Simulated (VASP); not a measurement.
# KBaYB6O12 (P1) in VASP: notebook

KBaYB6O12 is run at these levels: PBEsol; tasks: single point.

Everything below comes from runs of VASP 6.6.1. Logs are shortened: lines on timing, memory, paths and dates and some standing lists are left out, and cuts for length are marked.

## Step 1: The cell of the first run

The typed cell holds 21 atoms: a = 7.297 Å, b = 7.297 Å, c = 7.297 Å, α = 59.51°, β = 59.51°, γ = 59.51°.

## Step 2: Single point, PBEsol

INCAR

```
ALGO = Normal
EDIFF = 1E-6
ENCUT = 520
GGA = PS
ISIF = 2
ISMEAR = -1
LASPH = True
LCHARG = False
LREAL = Auto
LWAVE = False
NBANDS = 76
NELM = 60
PREC = Accurate
SIGMA = 0.05
```

KPOINTS

```
k-points
0
Gamma
  2 2 2
```

POSCAR

```
KBaYB6O12
1.0
    3.6215000000      2.0908740000      5.9797560000
   -3.6215000000      2.0908740000      5.9797560000
    0.0000000000     -4.1817480000      5.9797560000
K Ba Y B O
1 1 1 6 12
Direct
    0.2524515264      0.2290910404      0.1960770551
    0.8004587509      0.7781475539      0.7808377929
   -0.0028559323     -0.0214393922      0.0354161795
    0.2501834100      0.3518263757      0.6452150174
    0.3411963491      0.6405474468      0.2439416669
    0.6169142494      0.2642427045      0.3526726538
    0.7221591108      0.6658288609      0.3605449115
    0.6496969304      0.4025893783      0.7353618830
    0.3493451717      0.7467219493      0.6449069254
    0.3142993273      0.8422021300      0.0964426427
    0.8238731176      0.1091692656      0.3111555407
    0.0918157578      0.2988018133      0.8403022189
    0.7289453918      0.1929244060      0.8764310024
    0.1330227872      0.8898086494      0.7107342808
    0.8652490737      0.7109207567      0.1371609476
    0.4728744066      0.2288318827      0.5777439090
    0.1832165273      0.5850942023      0.4610370899
    0.5544825204      0.4636085731      0.1921924030
    0.4790044080      0.8164336500      0.4336458711
    0.8069457324      0.4780764794      0.5236134583
    0.4380085542      0.5318094654      0.7890162874
```

Potentials or basis: VASP PAW PBE potentials, release 64 (K_sv, Ba_sv, Y_sv, B, O).

On the command line:

```sh
cat potpaw_PBE.64/K_sv/POTCAR potpaw_PBE.64/Ba_sv/POTCAR potpaw_PBE.64/Y_sv/POTCAR potpaw_PBE.64/B/POTCAR potpaw_PBE.64/O/POTCAR > POTCAR
mpirun -np 1 vasp_std > vasp.out
```

OUTCAR:

```text
EDIFF = 1E-6
   ENCUT = 520
   GGA = PS
   ISIF = 2
   ISMEAR = -1
   LASPH = True
   LREAL = Auto
   NELM = 60
   PREC = Accurate

 ion  position               nearest neighbor table
   1  0.252  0.229  0.196-  19 2.71  21 2.80   3 4.00
   2  0.800  0.778  0.781-  15 2.63  14 2.67  17 2.82  12 2.97  11 3.01  18 3.04  10 3.04  16 3.07
                            13 3.18   4 3.30   3 3.90   3 4.46
   3  0.997  0.979  0.035-  11 2.17  10 2.19  13 2.23  15 2.24  12 2.29  14 2.35   5 2.91   7 3.03
                             6 3.15   9 3.26   2 3.90   1 4.00   2 4.46
   4  0.250  0.352  0.645-  12 1.32  16 1.36  17 1.56   2 3.30
   5  0.341  0.641  0.244-  10 1.29  17 1.40  18 1.45   3 2.91
   6  0.617  0.264  0.353-  11 1.34  18 1.35  16 1.40   3 3.15
   7  0.722  0.666  0.361-  20 1.38  15 1.39  19 1.52   3 3.03
   8  0.650  0.403  0.735-  21 1.31  13 1.36  20 1.41
   9  0.349  0.747  0.645-  19 1.32  14 1.37  21 1.40   3 3.26
  10  0.314  0.842  0.096-   5 1.29   3 2.19   2 3.04
  11  0.824  0.109  0.311-   6 1.34   3 2.17   2 3.01
  12  0.092  0.299  0.840-   4 1.32   3 2.29   2 2.97
  13  0.729  0.193  0.876-   8 1.36   3 2.23   2 3.18
  14  0.133  0.890  0.711-   9 1.37   3 2.35   2 2.67
  15  0.865  0.711  0.137-   7 1.39   3 2.24   2 2.63
  16  0.473  0.229  0.578-   4 1.36   6 1.40   2 3.07
  17  0.183  0.585  0.461-   5 1.40   4 1.56   2 2.82
  18  0.554  0.464  0.192-   6 1.35   5 1.45   2 3.04
  19  0.479  0.816  0.434-   9 1.32   7 1.52   1 2.71
  20  0.807  0.478  0.524-   7 1.38   8 1.41
  21  0.438  0.532  0.789-   8 1.31   9 1.40   1 2.80

  LATTYP: Found a trigonal (rhomboedric) cell.
 ALAT       =     7.2968827696
 COS(alpha) =     0.5073570902

  Lattice vectors:

 A1 = (   3.6215000000,   2.0908740000,   5.9797560000)
 A2 = (  -3.6215000000,   2.0908740000,   5.9797560000)
 A3 = (   0.0000000000,  -4.1817480000,   5.9797560000)

Analysis of symmetry for initial positions (statically):
=====================================================================
 Subroutine PRICEL returns:
 Original cell was already a primitive cell.

 Routine SETGRP: Setting up the symmetry group for a
 trigonal (rhombohedral) supercell.

 Subroutine GETGRP returns: Found  1 space group operations
 (whereof  1 operations were pure point group operations)
 out of a pool of 12 trial point group operations.

The static configuration has the point symmetry C_1 .

Analysis of symmetry for dynamics (positions and initial velocities):
=====================================================================
 Subroutine PRICEL returns:
 Original cell was already a primitive cell.

 Routine SETGRP: Setting up the symmetry group for a
 trigonal (rhombohedral) supercell.

 Subroutine GETGRP returns: Found  1 space group operations
 (whereof  1 operations were pure point group operations)
 out of a pool of 12 trial point group operations.

The dynamic configuration has the point symmetry C_1 .

 Subroutine INISYM returns: Found  1 space group operations
 (whereof  1 operations are pure point group operations),
 and found     1 'primitive' translations

----------------------------------------------------------------------------------------

                                     Primitive cell

  volume of cell :     271.6759

  direct lattice vectors                    reciprocal lattice vectors
     3.621500000  2.090874000  5.979756000     0.138064338  0.079711483  0.055743635
    -3.621500000  2.090874000  5.979756000    -0.138064338  0.079711483  0.055743635
     0.000000000 -4.181748000  5.979756000     0.000000000 -0.159422965  0.055743635

  length of vectors
     7.296882770  7.296882770  7.296882770     0.168887639  0.168887639  0.168887639

  position of ions in fractional coordinates (direct lattice)
     0.252451526  0.229091040  0.196077055
     0.800458751  0.778147554  0.780837793
     0.997144068  0.978560608  0.035416179
     0.250183410  0.351826376  0.645215017
     0.341196349  0.640547447  0.243941667
     0.616914249  0.264242704  0.352672654
[... 13 lines left out ...]
     0.806945732  0.478076479  0.523613458
     0.438008554  0.531809465  0.789016287

  ion indices of the primitive-cell ions
   primitive index   ion index
                 1           1
                 2           2
                 3           3
                 4           4
                 5           5
                 6           6
[... 13 lines left out ...]
                20          20
                21          21

----------------------------------------------------------------------------------------

 KPOINTS: k-points

Automatic generation of k-mesh.
 Grid dimensions read from file:
 generate k-points for:    2    2    2

 Generating k-lattice:

  Cartesian coordinates                     Fractional coordinates (reciprocal lattice)
     0.069032169  0.039855741  0.027871817     0.500000000 -0.000000000  0.000000000
    -0.069032169  0.039855741  0.027871817    -0.000000000  0.500000000  0.000000000
     0.000000000 -0.079711483  0.027871817     0.000000000  0.000000000  0.500000000

  Length of vectors
     0.084443820  0.084443820  0.084443820

  Shift w.r.t. Gamma in fractional coordinates (k-lattice)
     0.000000000  0.000000000  0.000000000

 Subroutine IBZKPT returns following result:
 ===========================================

 Found      8 irreducible k-points:

 Following reciprocal coordinates:
            Coordinates               Weight
  0.000000  0.000000  0.000000      1.000000
  0.500000  0.000000  0.000000      1.000000
  0.000000  0.500000  0.000000      1.000000
  0.000000  0.000000  0.500000      1.000000
  0.500000  0.500000  0.000000      1.000000
  0.500000  0.000000  0.500000      1.000000
  0.000000  0.500000  0.500000      1.000000
  0.500000  0.500000  0.500000      1.000000
   k-points           NKPTS =      8   k-points in BZ     NKDIM =      8   number of bands    NBANDS=     76
   number of dos      NEDOS =    301   number of ions     NIONS =     21
   total plane-waves  NPLWV = 157464
   dimension x,y,z NGX =    54 NGY =   54 NGZ =   54
   dimension x,y,z NGXF=   108 NGYF=  108 NGZF=  108
   ions per type =               1   1   1   6  12
   NGX,Y,Z   is equivalent  to a cutoff of  12.30, 12.30, 12.30 a.u.
   NGXF,Y,Z  is equivalent  to a cutoff of  24.61, 24.61, 24.61 a.u.
 SYSTEM =  unknown system
   PREC   = accura    normal or accurate (medium, high low for compatibility)
   ISTART =      0    job   : 0-new  1-cont  2-samecut
   ICHARG =      2    charge: 1-file 2-atom 10-const
   ISPIN  =      1    spin polarized calculation?
   LNONCOLLINEAR =      F non collinear calculations
   LSORBIT =      F    spin-orbit coupling
   LASPH  =      T    aspherical Exc in radial PAW
   ENCUT  =  520.0 eV  38.22 Ry    6.18 a.u.  13.57 13.57 13.57*2*pi/ulx,y,z
   NELM   =     60;   NELMIN=  2; NELMDL= -5     # of ELM steps
   EDIFF  = 0.1E-05   stopping-criterion for ELM
   LREAL  =      T    real-space projection
   EDIFFG = 0.1E-04   stopping-criterion for IOM
   NSW    =      0    number of steps for IOM
   IBRION =     -1    ionic relax: 0-MD 1-quasi-New 2-CG
   NFREE  =      0    steps in history (QN), initial steepest desc. (CG)
   ISIF   =      2    stress and relaxation
   ISYM   =      2    0-nonsym 1-usesym 2-fastsym
   POTIM  = 0.5000    time-step for ionic-motion
   TEBEG  =    0.0;   TEEND  =   0.0 temperature during run
   PSTRESS=    0.0 pullay stress
   NELECT =     120.0000    total number of electrons
   NUPDOWN=      -1.0000    fix difference up-down
   EMIN   =  10.00;   EMAX   =-10.00  energy-range for DOS
   EFERMI =   0.00;   METHOD = LEGACY
   ISMEAR =    -1;   SIGMA  =   0.05  broadening in eV -4-tet -1-fermi 0-gaus
   EFERMI_NEDOS =   21; number of points for ismear=-14 and -15
   IALGO  =     38    algorithm
   IMIX   =      4    mixing-type and parameters
     AMIX     =   0.40;   BMIX     =  1.00
     AMIX_MAG =   1.60;   BMIX_MAG =  1.00
  volume/ion in A,a.u.               =      12.94        87.30
  Fermi-wavevector in a.u.,A,eV,Ry     =   1.246766  2.356046 21.149237  1.554425
  Thomas-Fermi vector in A             =   2.380928
   LORBIT       =      0    0 simple, 1 ext, 2 COOP (PROOUT), +10 PAW based schemes
   GGA     = PS    functional components
   LHFCALC =     F    Hartree Fock is set to
   AEXX    =    0.0000 exact exchange contribution
   IVDW    =     0    specifies the selected vdW correction
   LEPSILON=     F    determine dielectric tensor
   LRPA    =     F    only Hartree local field effects (RPA)
 non-spin polarized calculation
  energy-cutoff  :      520.00
  volume of cell :      271.68
 maximum number of plane-waves:      7355
   NGX = 27   NGY = 27   NGZ = 27

 number of electron     120.0000003 magnetization

 Free energy of the ion-electron system (eV)
  ---------------------------------------------------
  ext. energy  EPLUGINS =         0.00000000
  ---------------------------------------------------
  free energy    TOTEN  =      -169.69357334 eV

  energy without entropy =     -169.69357334  energy(sigma->0) =     -169.69357334

 E-fermi :   1.6630     XC(G=0):  -9.4825

 val. band max:        0.5048598502   @ k =   0.5000   0.5000   0.5000
 cond. band min:       4.6701507561   @ k =   0.0000   0.0000   0.0000
 fundamental gap:      4.1652909059
 Fermi energy:         1.6629717632

 k-point     1 :       0.0000    0.0000    0.0000
  band No.  band energies     occupation
      1     -39.0438      2.00000
      2     -27.2057      2.00000
      3     -24.8377      2.00000
      4     -20.3516      2.00000
      5     -20.1400      2.00000
      6     -19.7369      2.00000
[... 64 lines left out ...]
     71       7.7266      0.00000
     72       7.8088      0.00000

 k-point     2 :       0.5000    0.0000    0.0000
  band No.  band energies     occupation
      1     -39.0438      2.00000
      2     -27.2057      2.00000
      3     -24.8371      2.00000
      4     -20.3699      2.00000
      5     -20.1207      2.00000
      6     -19.7300      2.00000
[... 442 lines left out ...]
 k-point     8 :       0.5000    0.5000    0.5000
  band No.  band energies     occupation
      1     -39.0438      2.00000
      2     -27.2057      2.00000
      3     -24.8376      2.00000
      4     -20.3540      2.00000
      5     -20.1304      2.00000
      6     -19.7369      2.00000
[... 64 lines left out ...]
     71       7.8168      0.00000
     72       7.9293      0.00000
 [bands above 72 left out]

------------------------ aborting loop because EDIFF is reached ----------------------------------------

  FORCE on cell =-STRESS in cart. coord.  units (eV):
  Direction    XX          YY          ZZ          XY          YZ          ZX
  --------------------------------------------------------------------------------------
  -------------------------------------------------------------------------------------
  Total        0.7527508      4.2067193     -2.6028882      0.7636553      0.4758571      1.1852441
  in kB        4.4392614     24.8086453    -15.3502350      4.5035695      2.8063130      6.9898416
  external PRESSURE =       4.6325572 kB  Pullay stress =       0.0000000 kB

 VOLUME and BASIS-vectors are now :
 -----------------------------------------------------------------------------
  energy-cutoff  :      520.00
  volume of cell :      271.68
      direct lattice vectors                 reciprocal lattice vectors
     3.621500000  2.090874000  5.979756000     0.138064338  0.079711483  0.055743635
    -3.621500000  2.090874000  5.979756000    -0.138064338  0.079711483  0.055743635
     0.000000000 -4.181748000  5.979756000     0.000000000 -0.159422965  0.055743635

 POSITION                                       TOTAL-FORCE (eV/Angst)
 -----------------------------------------------------------------------------------
      0.08460      0.18690      4.05200        -0.114283     -0.135282     -0.346443
      0.08080      0.03540     14.10890        -0.252393      0.118178      0.393851
      0.06730      3.98285     12.02601        -1.036974      1.638747     -0.924679
     -0.36810     -1.43940      7.45810        -2.340276      0.846227     -0.506867
     -1.08410      1.03260      7.32930         1.940476     -1.474795      0.825440
      1.27720      0.36760      7.37800         1.439131     -0.222877      1.026757
[... 13 lines left out ...]
      1.19100      0.49720     10.81520        -0.870419      0.334223     -0.245344
     -0.33970     -1.27170     10.51740        -3.413668     -1.239966     -0.355867
 -----------------------------------------------------------------------------------
    total drift:                                0.002425     -0.010973      0.003079

  FREE ENERGIE OF THE ION-ELECTRON SYSTEM (eV)
  ---------------------------------------------------
  free  energy   TOTEN  =      -169.6935733404 eV

  energy  without entropy=     -169.6935733403  energy(sigma->0) =     -169.69357334
```

Wall time 3.3 min (1 thread of Intel Xeon 6975P-C (Granite Rapids), shared host); peak memory 0.46 GiB.

Results:

```
Free energy            : -169.6936 eV
Pressure               : 0.5 GPa
Largest force          : 5.301 eV/Å
Band gap on the k mesh : 4.17 eV (least direct gap 4.17 eV)
```

Forces in eV/Å, atoms in the order of the input:
```
K   -0.114 -0.135 -0.346
Ba  -0.252  0.118  0.394
Y   -1.037  1.639 -0.925
B   -2.340  0.846 -0.507
B    1.940 -1.475  0.825
B    1.439 -0.223  1.027
B   -0.690  1.424 -0.542
B    5.002 -0.490  0.501
B   -2.593 -2.591 -0.104
O   -0.634  1.438 -0.162
O   -0.096 -0.767 -0.319
O   -0.174  0.686  0.361
O   -1.023 -0.076 -0.150
O    1.596 -0.034  0.364
O   -0.892 -2.535  0.552
O    0.862 -0.302 -0.247
O    1.446 -1.224  0.031
O   -1.613  0.592 -0.311
O    3.456  4.016  0.157
O   -0.870  0.334 -0.245
O   -3.414 -1.240 -0.356
```

Caveat: the k points lie up to 0.53 Å⁻¹ apart; the PAW data sets were made with another functional, which shifts forces and pressure a little; spin-orbit coupling is left out, which moves the levels of the heavy elements.

(Continued in part 2 of 2.)
